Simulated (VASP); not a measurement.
# Tl18PS8 (a cell with a defect) (Carlinite) in VASP: electric field gradients with PBE

Aim: the electric field gradients of Tl18PS8 (a cell with a defect) (Carlinite) with PBE.

All numbers are computed with VASP 6.6.1; they aren't measurements. Logs are shortened: lines on timing, memory, paths and dates and some standing lists are left out, and cuts for length are marked.

### Step 1. The crystal as given

The cell holds a defect, 27 atoms: a = 9.272 Å, b = 9.272 Å, c = 9.272 Å, α = 81.87°, β = 81.87°, γ = 81.87°.

### Step 2. Electric field gradients, PBE

INCAR

```
SYSTEM = Tl18PS8
ALGO = Fast ; EDIFF = 1E-8
ENCUT = 520 ; GGA = PE
ISIF = 2 ; ISMEAR = -1
LASPH = .True. ; LCHARG = .False.
LEFG = .True. ; LREAL = Auto
LWAVE = .False. ; NBANDS = 162
NELECT = 288.0 ; NELM = 100
PREC = Accurate ; SIGMA = 0.01
```

KPOINTS

```
k-points
0
Gamma
  2 2 2
  0 0 0
```

POSCAR

```
Tl18PS8
1.0
    6.0750000000      3.5074028853      6.0633333333
   -6.0750000000      3.5074028853      6.0633333333
    0.0000000000     -7.0148057707      6.0633333333
Tl S P
18 8 1
Direct
    0.0476000000      0.9992000000      0.7189000000
    0.7189000000      0.0476000000      0.9992000000
    0.9992000000      0.7189000000      0.0476000000
    0.3716000000      0.3411000000      0.9966000000
    0.9966000000      0.3716000000      0.3411000000
    0.3411000000      0.9966000000      0.3716000000
    0.7073000000      0.6662000000      0.3289000000
    0.3289000000      0.7073000000      0.6662000000
    0.6662000000      0.3289000000      0.7073000000
    0.3453000000      0.9699000000      0.9986000000
    0.9986000000      0.3453000000      0.9699000000
    0.9699000000      0.9986000000      0.3453000000
    0.6245000000      0.2935000000      0.3358000000
    0.3358000000      0.6245000000      0.2935000000
    0.2935000000      0.3358000000      0.6245000000
    0.9562000000      0.6262000000      0.6726000000
    0.6726000000      0.9562000000      0.6262000000
    0.6262000000      0.6726000000      0.9562000000
    0.0365000000      0.0365000000      0.0365000000
    0.3078333333      0.3078333333      0.3078333333
    0.0294000000      0.6874000000      0.3639000000
    0.3639000000      0.0294000000      0.6874000000
    0.6874000000      0.3639000000      0.0294000000
    0.9792000000      0.3042000000      0.6566000000
    0.6566000000      0.9792000000      0.3042000000
    0.3042000000      0.6566000000      0.9792000000
    0.6405666667      0.6405666667      0.6405666667
```

Potentials or basis: VASP PAW PBE potentials, release 64 (Tl_d, S, P).

Started as:

```console
cat potpaw_PBE.64/Tl_d/POTCAR potpaw_PBE.64/S/POTCAR potpaw_PBE.64/P/POTCAR > POTCAR
mpirun -np 1 vasp_std > vasp.out
```

OUTCAR:

```text
SYSTEM = Tl18PS8
   EDIFF = 1E-8
   ENCUT = 520
   GGA = PE
   ISIF = 2
   ISMEAR = -1
   LASPH = .True.
   LREAL = Auto
   NELECT = 288.0
   NELM = 100
   PREC = Accurate

 ion  position               nearest neighbor table
   1  0.048  0.999  0.719-  24 2.80  22 2.95  19 3.00   8 3.52  12 3.64   2 3.73   3 3.73  16 3.77
                            17 3.78   6 3.91  10 4.00  15 4.05
   2  0.719  0.048  0.999-  25 2.80  23 2.95  19 3.00   9 3.52  10 3.64   3 3.73   1 3.73  17 3.77
                            18 3.78   4 3.91  11 4.00  13 4.05
   3  0.999  0.719  0.048-  26 2.80  21 2.95  19 3.00   7 3.52  11 3.64   2 3.73   1 3.73  18 3.77
                            16 3.78   5 3.91  12 4.00  14 4.05
   4  0.372  0.341  0.997-  20 2.84  26 2.89  23 3.03  10 3.48  11 3.50   9 3.55  15 3.63   2 3.91
                            14 4.02  18 4.08  13 4.12
   5  0.997  0.372  0.341-  20 2.84  24 2.89  21 3.03  11 3.48  12 3.50   7 3.55  13 3.63   3 3.91
                            15 4.02  16 4.08  14 4.12
   6  0.341  0.997  0.372-  20 2.84  25 2.89  22 3.03  12 3.48  10 3.50   8 3.55  14 3.63   1 3.91
                            13 4.02  17 4.08  15 4.12
   7  0.707  0.666  0.329-  27 2.85  25 2.86  21 3.09   3 3.52   5 3.55  14 3.59  18 3.63  13 3.63
                            17 4.07  16 4.14
   8  0.329  0.707  0.666-  27 2.85  26 2.86  22 3.09   1 3.52   6 3.55  15 3.59  16 3.63  14 3.63
                            18 4.07  17 4.14
   9  0.666  0.329  0.707-  27 2.85  24 2.86  23 3.09   2 3.52   4 3.55  13 3.59  17 3.63  15 3.63
[... 14 lines left out ...]
                             3 3.78  15 3.85   9 4.07   5 4.08   7 4.14
  17  0.673  0.956  0.626-  22 2.84  27 2.97  25 2.99  12 3.54   9 3.63  16 3.76  18 3.76   2 3.77
                             1 3.78  13 3.85   7 4.07   6 4.08   8 4.14
  18  0.626  0.673  0.956-  23 2.84  27 2.97  26 2.99  10 3.54   7 3.63  16 3.76  17 3.76   3 3.77
                             2 3.78  14 3.85   8 4.07   4 4.08   9 4.14
  19  0.036  0.036  0.036-  11 2.82  10 2.82  12 2.82   3 3.00   2 3.00   1 3.00
  20  0.308  0.308  0.308-   6 2.84   5 2.84   4 2.84  14 2.97  13 2.97  15 2.97
  21  0.029  0.687  0.364-  14 2.82  16 2.84  12 2.85   3 2.95   5 3.03   7 3.09
  22  0.364  0.029  0.687-  15 2.82  17 2.84  10 2.85   1 2.95   6 3.03   8 3.09
  23  0.687  0.364  0.029-  13 2.82  18 2.84  11 2.85   2 2.95   4 3.03   9 3.09
  24  0.979  0.304  0.657-   1 2.80   9 2.86   5 2.89  15 2.94  16 2.99  11 3.02
  25  0.657  0.979  0.304-   2 2.80   7 2.86   6 2.89  13 2.94  17 2.99  12 3.02
  26  0.304  0.657  0.979-   3 2.80   8 2.86   4 2.89  14 2.94  18 2.99  10 3.02
  27  0.641  0.641  0.641-   9 2.85   8 2.85   7 2.85  17 2.97  16 2.97  18 2.97

  LATTYP: Found a trigonal (rhomboedric) cell.
 ALAT       =     9.2720823503
 COS(alpha) =     0.1414452410

  Lattice vectors:

 A1 = (   6.0750000000,   3.5074028853,   6.0633333333)
 A2 = (  -6.0750000000,   3.5074028853,   6.0633333333)
 A3 = (   0.0000000000,  -7.0148057707,   6.0633333333)

Analysis of symmetry for initial positions (statically):
=====================================================================
 Subroutine PRICEL returns:
 Original cell was already a primitive cell.

 Routine SETGRP: Setting up the symmetry group for a
 trigonal (rhombohedral) supercell.

 Subroutine GETGRP returns: Found  3 space group operations
 (whereof  3 operations were pure point group operations)
 out of a pool of 12 trial point group operations.

The static configuration has the point symmetry C_3 .

Analysis of symmetry for dynamics (positions and initial velocities):
=====================================================================
 Subroutine PRICEL returns:
 Original cell was already a primitive cell.

 Routine SETGRP: Setting up the symmetry group for a
 trigonal (rhombohedral) supercell.

 Subroutine GETGRP returns: Found  3 space group operations
 (whereof  3 operations were pure point group operations)
 out of a pool of 12 trial point group operations.

The dynamic configuration has the point symmetry C_3 .

 Subroutine INISYM returns: Found  3 space group operations
 (whereof  3 operations are pure point group operations),
 and found     1 'primitive' translations

----------------------------------------------------------------------------------------

                                     Primitive cell

  volume of cell :     775.1659

  direct lattice vectors                    reciprocal lattice vectors
     6.075000000  3.507402885  6.063333333     0.082304527  0.047518541  0.054975261
    -6.075000000  3.507402885  6.063333333    -0.082304527  0.047518541  0.054975261
     0.000000000 -7.014805771  6.063333333     0.000000000 -0.095037081  0.054975261

  length of vectors
[... 133 lines left out ...]
  Fermi-wavevector in a.u.,A,eV,Ry     =   1.176903  2.224025 18.845449  1.385101
  Thomas-Fermi vector in A             =   2.313259
   LORBIT       =      0    0 simple, 1 ext, 2 COOP (PROOUT), +10 PAW based schemes
   GGA     = PE    functional components
   LHFCALC =     F    Hartree Fock is set to
   AEXX    =    0.0000 exact exchange contribution
   IVDW    =     0    specifies the selected vdW correction
   LEPSILON=     F    determine dielectric tensor
   LRPA    =     F    only Hartree local field effects (RPA)
 non-spin polarized calculation
 RMM-DIIS sequential band-by-band and
  energy-cutoff  :      520.00
  volume of cell :      775.17
 maximum number of plane-waves:     20892
 NGX is ok and might be reduce to    70
   NGX = 35   NGY = 35   NGZ = 35

 number of electron     287.9999989 magnetization

 Free energy of the ion-electron system (eV)
  ---------------------------------------------------
  ext. energy  EPLUGINS =         0.00000000
  ---------------------------------------------------
  free energy    TOTEN  =       -79.95859772 eV

  energy without entropy =      -79.95859772  energy(sigma->0) =      -79.95859772

 E-fermi :   5.3013     XC(G=0):  -9.4197

 val. band max:        5.0503203804   @ k =   0.0000   0.0000   0.0000
 cond. band min:       5.5538458423   @ k =   0.5000   0.5000   0.0000
 fundamental gap:      0.5035254618
 Fermi energy:         5.3012587194

 k-point     1 :       0.0000    0.0000    0.0000
  band No.  band energies     occupation
      1      -7.9629      2.00000
      2      -7.8668      2.00000
      3      -7.7804      2.00000
      4      -7.7701      2.00000
      5      -7.7701      2.00000
      6      -7.7514      2.00000
[... 625 lines left out ...]
    155       7.8901      0.00000
    156       8.0653      0.00000
 [bands above 156 left out]

------------------------ aborting loop because EDIFF is reached ----------------------------------------

  FORCE on cell =-STRESS in cart. coord.  units (eV):
  Direction    XX          YY          ZZ          XY          YZ          ZX
  --------------------------------------------------------------------------------------
  -------------------------------------------------------------------------------------
  Total       20.5161763     20.5161763     20.9964397     -0.0000003     -0.0000000      0.0000000
  in kB       42.4045416     42.4045416     43.3971899     -0.0000007     -0.0000000      0.0000000
  external PRESSURE =      42.7354244 kB  Pullay stress =       0.0000000 kB

 VOLUME and BASIS-vectors are now :
 -----------------------------------------------------------------------------
  energy-cutoff  :      520.00
  volume of cell :      775.17
      direct lattice vectors                 reciprocal lattice vectors
     6.075000000  3.507402885  6.063333333     0.082304527  0.047518541  0.054975261
    -6.075000000  3.507402885  6.063333333    -0.082304527  0.047518541  0.054975261
     0.000000000 -7.014805771  6.063333333     0.000000000 -0.095037081  0.054975261

 POSITION                                       TOTAL-FORCE (eV/Angst)
 -----------------------------------------------------------------------------------
     -5.78097     -1.37139     10.70603         0.080838     -0.094446     -0.117013
      4.07815     -4.32077     10.70603         0.041374      0.117230     -0.117013
      1.70282      5.69216     10.70603        -0.122211     -0.022785     -0.117013
      0.18529     -4.49123     10.36406         0.017260      0.147759     -0.021470
      3.79688      2.40608     10.36406        -0.136593     -0.058932     -0.021470
     -3.98216      2.08515     10.36406         0.119333     -0.088827     -0.021470
[... 19 lines left out ...]
     -2.14083     -3.49899     11.76287         0.000275     -0.194143     -0.001606
      0.00000     -0.00000     11.65191        -0.000000      0.000000     -0.250023
 -----------------------------------------------------------------------------------
    total drift:                                0.000000     -0.000000      0.014729

  FREE ENERGIE OF THE ION-ELECTRON SYSTEM (eV)
  ---------------------------------------------------
  free  energy   TOTEN  =       -79.9585977238 eV

  energy  without entropy=      -79.9585977238  energy(sigma->0) =      -79.95859772

 Electric field gradients (V/A^2)
---------------------------------------------------------------------
 ion       V_xx      V_yy      V_zz      V_xy      V_xz      V_yz
---------------------------------------------------------------------
   1     -36.904    68.667   -31.762    66.908    71.158   -67.208
   2     100.218   -68.456   -31.762    12.260    22.625    95.229
   3     -15.670    47.432   -31.762   -79.168   -93.783   -28.021
   4      29.928    -0.776   -29.152     7.463    67.625    61.117
   5      13.363    15.789   -29.152   -17.027   -86.742    28.006
   6       0.437    28.715   -29.152     9.564    19.117   -89.123
[... 19 lines left out ...]
  26       6.850     3.053    -9.902    -0.971     2.301    -2.189
  27      -3.142    -3.142     6.285    -0.000     0.000     0.000
---------------------------------------------------------------------

 Electric field gradients after diagonalization (V/A^2)
 (convention: |V_zz| > |V_xx| > |V_yy|)
----------------------------------------------------------------------
 ion       V_xx      V_yy      V_zz     asymmetry (V_yy - V_xx)/ V_zz
----------------------------------------------------------------------
   1     110.357    36.832  -147.189       0.500
   2     110.357    36.832  -147.189       0.500
   3     110.357    36.832  -147.189       0.500
   4      93.619     4.803   -98.422       0.902
   5      93.619     4.803   -98.422       0.902
   6      93.619     4.803   -98.422       0.902
[... 19 lines left out ...]
  26       7.531     2.990   -10.521       0.432
  27      -3.142    -3.142     6.285       0.000
----------------------------------------------------------------------

           NMR quadrupolar parameters

 Cq : quadrupolar parameter    Cq=e*Q*V_zz/h
 eta: asymmetry parameters     (V_yy - V_xx)/ V_zz
 Q  : nuclear electric quadrupole moment in mb (millibarn)
----------------------------------------------------------------------
 ion       Cq(MHz)       eta       Q (mb)
----------------------------------------------------------------------
   1      -0.356       0.500       1.000
   2      -0.356       0.500       1.000
   3      -0.356       0.500       1.000
   4      -0.238       0.902       1.000
   5      -0.238       0.902       1.000
   6      -0.238       0.902       1.000
[... 19 lines left out ...]
  26      -0.025       0.432       1.000
  27       0.015       0.000       1.000
----------------------------------------------------------------------
```

It took 10 min on 1 thread of Intel Xeon 6975P-C (Granite Rapids), shared host; peak memory 0.89 GiB.

What came out:

- Free energy: -79.9586 eV
- Largest force: 0.273 eV/Å
- Band gap on the k mesh: 0.50 eV, indirect (least direct gap 0.61 eV)

Forces on the atoms (eV/Å):
```
Tl   0.081 -0.094 -0.117
Tl   0.041  0.117 -0.117
Tl  -0.122 -0.023 -0.117
Tl   0.017  0.148 -0.021
Tl  -0.137 -0.059 -0.021
Tl   0.119 -0.089 -0.021
Tl   0.116 -0.246  0.000
Tl   0.155  0.224  0.000
Tl  -0.272  0.023  0.000
Tl   0.170 -0.013  0.075
Tl  -0.074  0.153  0.075
Tl  -0.096 -0.140  0.075
Tl   0.001 -0.066  0.115
Tl   0.057  0.034  0.115
Tl  -0.058  0.032  0.115
Tl  -0.124 -0.175 -0.069
Tl   0.213 -0.020 -0.069
Tl  -0.090  0.195 -0.069
S    0.000  0.000  0.068
S    0.000  0.000 -0.077
S    0.106 -0.003  0.105
S   -0.051  0.093  0.105
S   -0.055 -0.090  0.105
S    0.168  0.097 -0.002
S   -0.168  0.097 -0.002
S    0.000 -0.194 -0.002
P    0.000  0.000 -0.250
```

Electric field gradients, principal values (V/Å²):
```csv
atom,Vxx,Vyy,Vzz
1 Tl,36.832,110.357,-147.189
2 Tl,36.832,110.357,-147.189
3 Tl,36.832,110.357,-147.189
4 Tl,4.803,93.619,-98.422
5 Tl,4.803,93.619,-98.422
6 Tl,4.803,93.619,-98.422
7 Tl,47.042,189.862,-236.904
8 Tl,47.042,189.862,-236.904
9 Tl,47.042,189.862,-236.904
10 Tl,-11.218,-101.202,112.420
11 Tl,-11.218,-101.202,112.420
12 Tl,-11.218,-101.202,112.420
13 Tl,22.668,113.968,-136.636
14 Tl,22.668,113.968,-136.636
15 Tl,22.668,113.968,-136.636
16 Tl,-2.779,-147.359,150.138
17 Tl,-2.779,-147.359,150.138
18 Tl,-2.779,-147.359,150.138
19 S,7.068,7.068,-14.136
20 S,6.552,6.552,-13.103
21 S,6.432,9.912,-16.343
22 S,6.432,9.912,-16.343
23 S,6.432,9.912,-16.343
24 S,2.990,7.531,-10.521
25 S,2.990,7.531,-10.521
26 S,2.990,7.531,-10.521
27 P,-3.142,-3.142,6.285
```

Caveat: the cell carries a net charge on a neutralising background, which shifts energy and pressure; the cell is charged against a uniform background, so pressure and absolute levels hang on convention; spin-orbit coupling is left out, which as a rule narrows the gap of such compounds by several tenths of an eV.
